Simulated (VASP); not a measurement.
# Mo2SeS3 in VASP: single point with PBEsol

Aim: the single point of Mo2SeS3 with PBEsol.

All numbers are computed with VASP 6.6.1; they aren't measurements. Logs are shortened: lines on timing, memory, paths and dates and some standing lists are left out, and cuts for length are marked.

## 1. The cell of the first run

The cell holds a slab with vacuum, 12 atoms: a = 3.171 Å, b = 3.171 Å, c = 34.092 Å, α = 90.00°, β = 90.00°, γ = 120.00°.

## 2. Single point, PBEsol

The input, INCAR:

```
SYSTEM = Mo2SeS3
  PREC = Accurate
  ENCUT = 500
  EDIFF = 1E-6
  ISMEAR = -1
  SIGMA = 0.03
  LREAL = .False.
  LASPH = .True.
  NELM = 120
  ALGO = Normal
  ISIF = 2
  LWAVE = .False.
  LCHARG = .False.
  GGA = PS
  NBANDS = 64
  GGA_COMPAT = .False.
```

The input, KPOINTS:

```
Automatic mesh
0
Gamma
  9 9 1
  0 0 0
```

The input, POSCAR:

```
Mo2SeS3
1.0
    3.1713711822      0.0000000000      0.0000000000
   -1.5856855911      2.7464880086      0.0000000000
    0.0000000000      0.0000000000     34.0916495778
Mo Se S
4 2 6
Direct
    0.0000000000      0.0000000000      0.0987076626
    0.0000000000      0.0000000000      0.4664010864
    0.3333333333      0.6666666667      0.2824816714
    0.3333333333      0.6666666667      0.6553233644
    0.0000000000      0.0000000000      0.7051675174
    0.0000000000      0.0000000000      0.6054159364
    0.0000000000      0.0000000000      0.3279105776
    0.3333333333      0.6666666667      0.0533138514
    0.3333333333      0.6666666667      0.4209787754
    0.3333333333      0.6666666667      0.1441412497
    0.3333333333      0.6666666667      0.5118528652
    0.0000000000      0.0000000000      0.2370544323
```

Potentials or basis: VASP PAW PBE potentials, release 64 (Mo_sv, Se, S).

The run is started by

```console
$ cat potpaw_PBE.64/Mo_sv/POTCAR potpaw_PBE.64/Se/POTCAR potpaw_PBE.64/S/POTCAR > POTCAR
$ mpirun -np 1 vasp_std > vasp.out
```

OUTCAR:

```text
SYSTEM = Mo2SeS3
   PREC = Accurate
   ENCUT = 500
   EDIFF = 1E-6
   ISMEAR = -1
   LREAL = .False.
   LASPH = .True.
   NELM = 120
   ISIF = 2
   GGA = PS

 ion  position               nearest neighbor table
   1  0.000  0.000  0.099-   8 2.40   8 2.40   8 2.40  10 2.40  10 2.40  10 2.40
   2  0.000  0.000  0.466-   9 2.40   9 2.40   9 2.40  11 2.40  11 2.40  11 2.40
   3  0.333  0.667  0.282-  12 2.40  12 2.40  12 2.40   7 2.40   7 2.40   7 2.40
   4  0.333  0.667  0.655-   5 2.50   5 2.50   5 2.50   6 2.50   6 2.50   6 2.50
   5  0.000  0.000  0.705-   4 2.50   4 2.50   4 2.50
   6  0.000  0.000  0.605-   4 2.50   4 2.50   4 2.50
   7  0.000  0.000  0.328-   3 2.40   3 2.40   3 2.40
   8  0.333  0.667  0.053-   1 2.40   1 2.40   1 2.40
   9  0.333  0.667  0.421-   2 2.40   2 2.40   2 2.40
  10  0.333  0.667  0.144-   1 2.40   1 2.40   1 2.40
  11  0.333  0.667  0.512-   2 2.40   2 2.40   2 2.40
  12  0.000  0.000  0.237-   3 2.40   3 2.40   3 2.40

  LATTYP: Found a hexagonal cell.
 ALAT       =     3.1713711822
 C/A-ratio  =    10.7498137617

  Lattice vectors:

 A1 = (   3.1713711822,   0.0000000000,   0.0000000000)
 A2 = (  -1.5856855911,   2.7464880086,   0.0000000000)
 A3 = (   0.0000000000,   0.0000000000,  34.0916495778)

Analysis of symmetry for initial positions (statically):
=====================================================================
 Subroutine PRICEL returns:
 Original cell was already a primitive cell.

 Routine SETGRP: Setting up the symmetry group for a
 hexagonal supercell.

 Subroutine GETGRP returns: Found  6 space group operations
 (whereof  6 operations were pure point group operations)
 out of a pool of 24 trial point group operations.

The static configuration has the point symmetry C_3v.

Analysis of symmetry for dynamics (positions and initial velocities):
=====================================================================
 Subroutine PRICEL returns:
 Original cell was already a primitive cell.

 Routine SETGRP: Setting up the symmetry group for a
 hexagonal supercell.

 Subroutine GETGRP returns: Found  6 space group operations
 (whereof  6 operations were pure point group operations)
 out of a pool of 24 trial point group operations.

The dynamic configuration has the point symmetry C_3v.

 Subroutine INISYM returns: Found  6 space group operations
 (whereof  6 operations are pure point group operations),
 and found     1 'primitive' translations

----------------------------------------------------------------------------------------

                                     Primitive cell

  volume of cell :     296.9428

  direct lattice vectors                    reciprocal lattice vectors
     3.171371182  0.000000000  0.000000000     0.315321021  0.182050677  0.000000000
    -1.585685591  2.746488009  0.000000000     0.000000000  0.364101353  0.000000000
     0.000000000  0.000000000 34.091649578     0.000000000  0.000000000  0.029332696

  length of vectors
     3.171371182  3.171371182 34.091649578     0.364101353  0.364101353  0.029332696

  position of ions in fractional coordinates (direct lattice)
     0.000000000  0.000000000  0.098707663
     0.000000000  0.000000000  0.466401086
     0.333333333  0.666666667  0.282481671
     0.333333333  0.666666667  0.655323364
     0.000000000  0.000000000  0.705167517
     0.000000000  0.000000000  0.605415936
     0.000000000  0.000000000  0.327910578
     0.333333333  0.666666667  0.053313851
     0.333333333  0.666666667  0.420978775
     0.333333333  0.666666667  0.144141250
     0.333333333  0.666666667  0.511852865
     0.000000000  0.000000000  0.237054432

  ion indices of the primitive-cell ions
   primitive index   ion index
                 1           1
                 2           2
                 3           3
                 4           4
                 5           5
                 6           6
                 7           7
                 8           8
                 9           9
                10          10
                11          11
                12          12

----------------------------------------------------------------------------------------

 KPOINTS: Automatic mesh

Automatic generation of k-mesh.
 Grid dimensions read from file:
 generate k-points for:    9    9    1

 Generating k-lattice:

  Cartesian coordinates                     Fractional coordinates (reciprocal lattice)
     0.035035669  0.020227853  0.000000000     0.111111111  0.000000000  0.000000000
     0.000000000  0.040455706  0.000000000     0.000000000  0.111111111  0.000000000
     0.000000000  0.000000000  0.029332696     0.000000000  0.000000000  1.000000000

  Length of vectors
     0.040455706  0.040455706  0.029332696

  Shift w.r.t. Gamma in fractional coordinates (k-lattice)
     0.000000000  0.000000000  0.000000000

 Subroutine IBZKPT returns following result:
 ===========================================

 Found     12 irreducible k-points:

 Following reciprocal coordinates:
            Coordinates               Weight
  0.000000  0.000000  0.000000      1.000000
  0.111111  0.000000  0.000000      6.000000
  0.222222  0.000000  0.000000      6.000000
  0.333333  0.000000  0.000000      6.000000
  0.444444  0.000000  0.000000      6.000000
  0.111111  0.111111  0.000000      6.000000
  0.222222  0.111111  0.000000     12.000000
  0.333333  0.111111  0.000000     12.000000
  0.444444  0.111111  0.000000      6.000000
  0.222222  0.222222  0.000000      6.000000
  0.333333  0.222222  0.000000     12.000000
  0.333333  0.333333  0.000000      2.000000
   k-points           NKPTS =     12   k-points in BZ     NKDIM =     12   number of bands    NBANDS=     64
   number of dos      NEDOS =    301   number of ions     NIONS =     12
   total plane-waves  NPLWV = 144000
   dimension x,y,z NGX =    24 NGY =   24 NGZ =  250
   dimension x,y,z NGXF=    48 NGYF=   48 NGZF=  500
   ions per type =               4   2   6
   NGX,Y,Z   is equivalent  to a cutoff of  12.58, 12.58, 12.19 a.u.
   NGXF,Y,Z  is equivalent  to a cutoff of  25.16, 25.16, 24.38 a.u.
 SYSTEM =  Mo2SeS3
   PREC   = accura    normal or accurate (medium, high low for compatibility)
   ISTART =      0    job   : 0-new  1-cont  2-samecut
   ICHARG =      2    charge: 1-file 2-atom 10-const
   ISPIN  =      1    spin polarized calculation?
   LNONCOLLINEAR =      F non collinear calculations
   LSORBIT =      F    spin-orbit coupling
   LASPH  =      T    aspherical Exc in radial PAW
   ENCUT  =  500.0 eV  36.75 Ry    6.06 a.u.   5.78  5.78 62.16*2*pi/ulx,y,z
   NELM   =    120;   NELMIN=  2; NELMDL= -5     # of ELM steps
   EDIFF  = 0.1E-05   stopping-criterion for ELM
   LREAL  =      F    real-space projection
[... 7 lines left out ...]
   TEBEG  =    0.0;   TEEND  =   0.0 temperature during run
   PSTRESS=    0.0 pullay stress
   NELECT =     104.0000    total number of electrons
   NUPDOWN=      -1.0000    fix difference up-down
   EMIN   =  10.00;   EMAX   =-10.00  energy-range for DOS
   EFERMI =   0.00;   METHOD = LEGACY
   ISMEAR =    -1;   SIGMA  =   0.03  broadening in eV -4-tet -1-fermi 0-gaus
   EFERMI_NEDOS =   21; number of points for ismear=-14 and -15
   IALGO  =     38    algorithm
   IMIX   =      4    mixing-type and parameters
     AMIX     =   0.40;   BMIX     =  1.00
     AMIX_MAG =   1.60;   BMIX_MAG =  1.00
  volume/ion in A,a.u.               =      24.75       166.99
  Fermi-wavevector in a.u.,A,eV,Ry     =   1.153971  2.180690 18.118195  1.331650
  Thomas-Fermi vector in A             =   2.290611
   LORBIT       =      0    0 simple, 1 ext, 2 COOP (PROOUT), +10 PAW based schemes
   GGA     = PS    functional components
   LHFCALC =     F    Hartree Fock is set to
   AEXX    =    0.0000 exact exchange contribution
   IVDW    =     0    specifies the selected vdW correction
   LEPSILON=     F    determine dielectric tensor
   LRPA    =     F    only Hartree local field effects (RPA)
 non-spin polarized calculation
  energy-cutoff  :      500.00
  volume of cell :      296.94
 maximum number of plane-waves:      7573
 NGX is ok and might be reduce to    24
   NGX = 11   NGY = 11   NGZ =125

 number of electron     103.9999998 magnetization

 Free energy of the ion-electron system (eV)
  ---------------------------------------------------
  ext. energy  EPLUGINS =         0.00000000
  ---------------------------------------------------
  free energy    TOTEN  =       -91.84846720 eV

  energy without entropy =      -91.84846720  energy(sigma->0) =      -91.84846720

 E-fermi :   4.3582     XC(G=0):  -8.3949

 val. band max:        3.8593071242   @ k =   0.3333   0.3333   0.0000
 cond. band min:       4.8822952189   @ k =   0.3333   0.3333   0.0000
 fundamental gap:      1.0229880947
 Fermi energy:         4.3581872474

 k-point     1 :       0.0000    0.0000    0.0000
  band No.  band energies     occupation
      1     -57.5223      2.00000
      2     -57.5155      2.00000
      3     -57.5088      2.00000
      4     -56.7503      2.00000
      5     -31.7129      2.00000
      6     -31.7058      2.00000
[... 56 lines left out ...]
     63       6.3657      0.00000
     64       6.3657      0.00000

 k-point     2 :       0.1111    0.0000    0.0000
  band No.  band energies     occupation
      1     -57.5176      2.00000
      2     -57.5108      2.00000
      3     -57.5041      2.00000
      4     -56.7457      2.00000
      5     -31.7036      2.00000
      6     -31.6965      2.00000
[... 659 lines left out ...]
     63       6.7860      0.00000
     64       6.9312      0.00000

 k-point    12 :       0.3333    0.3333    0.0000
  band No.  band energies     occupation
      1     -57.4772      2.00000
      2     -57.4703      2.00000
      3     -57.4636      2.00000
      4     -56.7053      2.00000
      5     -31.7858      2.00000
      6     -31.7791      2.00000
[... 56 lines left out ...]
     63       6.8397      0.00000
     64       7.1968      0.00000

------------------------ aborting loop because EDIFF is reached ----------------------------------------

  FORCE on cell =-STRESS in cart. coord.  units (eV):
  Direction    XX          YY          ZZ          XY          YZ          ZX
  --------------------------------------------------------------------------------------
  -------------------------------------------------------------------------------------
  Total        0.1318536      0.1318536      0.1491104      0.0000000      0.0000000      0.0000000
  in kB        0.7114258      0.7114258      0.8045366      0.0000000      0.0000000      0.0000000
  external PRESSURE =       0.7424628 kB  Pullay stress =       0.0000000 kB

 VOLUME and BASIS-vectors are now :
 -----------------------------------------------------------------------------
  energy-cutoff  :      500.00
  volume of cell :      296.94
      direct lattice vectors                 reciprocal lattice vectors
     3.171371182  0.000000000  0.000000000     0.315321021  0.182050677  0.000000000
    -1.585685591  2.746488009  0.000000000     0.000000000  0.364101353  0.000000000
     0.000000000  0.000000000 34.091649578     0.000000000  0.000000000  0.029332696

 POSITION                                       TOTAL-FORCE (eV/Angst)
 -----------------------------------------------------------------------------------
      0.00000      0.00000      3.36511         0.000000      0.000000     -0.002059
      0.00000      0.00000     15.90038        -0.000000     -0.000000      0.000888
     -0.00000      1.83099      9.63027        -0.000000     -0.000000      0.000700
     -0.00000      1.83099     22.34105         0.000000     -0.000000     -0.001075
      0.00000      0.00000     24.04032         0.000000      0.000000      0.050066
      0.00000      0.00000     20.63963        -0.000000     -0.000000     -0.046833
      0.00000      0.00000     11.17901         0.000000     -0.000000      0.003305
     -0.00000      1.83099      1.81756         0.000000     -0.000000     -0.003449
     -0.00000      1.83099     14.35186        -0.000000      0.000000     -0.004392
     -0.00000      1.83099      4.91401        -0.000000     -0.000000      0.004545
     -0.00000      1.83099     17.44991         0.000000     -0.000000      0.001702
      0.00000      0.00000      8.08158         0.000000     -0.000000     -0.003398
 -----------------------------------------------------------------------------------
    total drift:                                0.000001     -0.000000      0.000618

  FREE ENERGIE OF THE ION-ELECTRON SYSTEM (eV)
  ---------------------------------------------------
  free  energy   TOTEN  =       -91.8484672027 eV

  energy  without entropy=      -91.8484671989  energy(sigma->0) =      -91.84846720
```

It took 8.9 min on 1 thread of Oxide Virtual Turin-like, shared host; peak memory 0.44 GiB.

What came out:

| Quantity | Value |
| --- | --- |
| Free energy | -91.8485 eV |
| Largest force | 0.050 eV/Å |
| Band gap on the k mesh | 1.02 eV |

Forces on the atoms (eV/Å):
```
Mo   0.000  0.000 -0.002
Mo   0.000  0.000  0.001
Mo   0.000  0.000  0.001
Mo   0.000  0.000 -0.001
Se   0.000  0.000  0.050
Se   0.000  0.000 -0.047
S    0.000  0.000  0.003
S    0.000  0.000 -0.003
S    0.000  0.000 -0.004
S    0.000  0.000  0.005
S    0.000  0.000  0.002
S    0.000  0.000 -0.003
```

Caveat: there is no dipole correction, which matters where the two faces differ; the PAW data sets were made with another functional, which shifts forces and pressure a little.
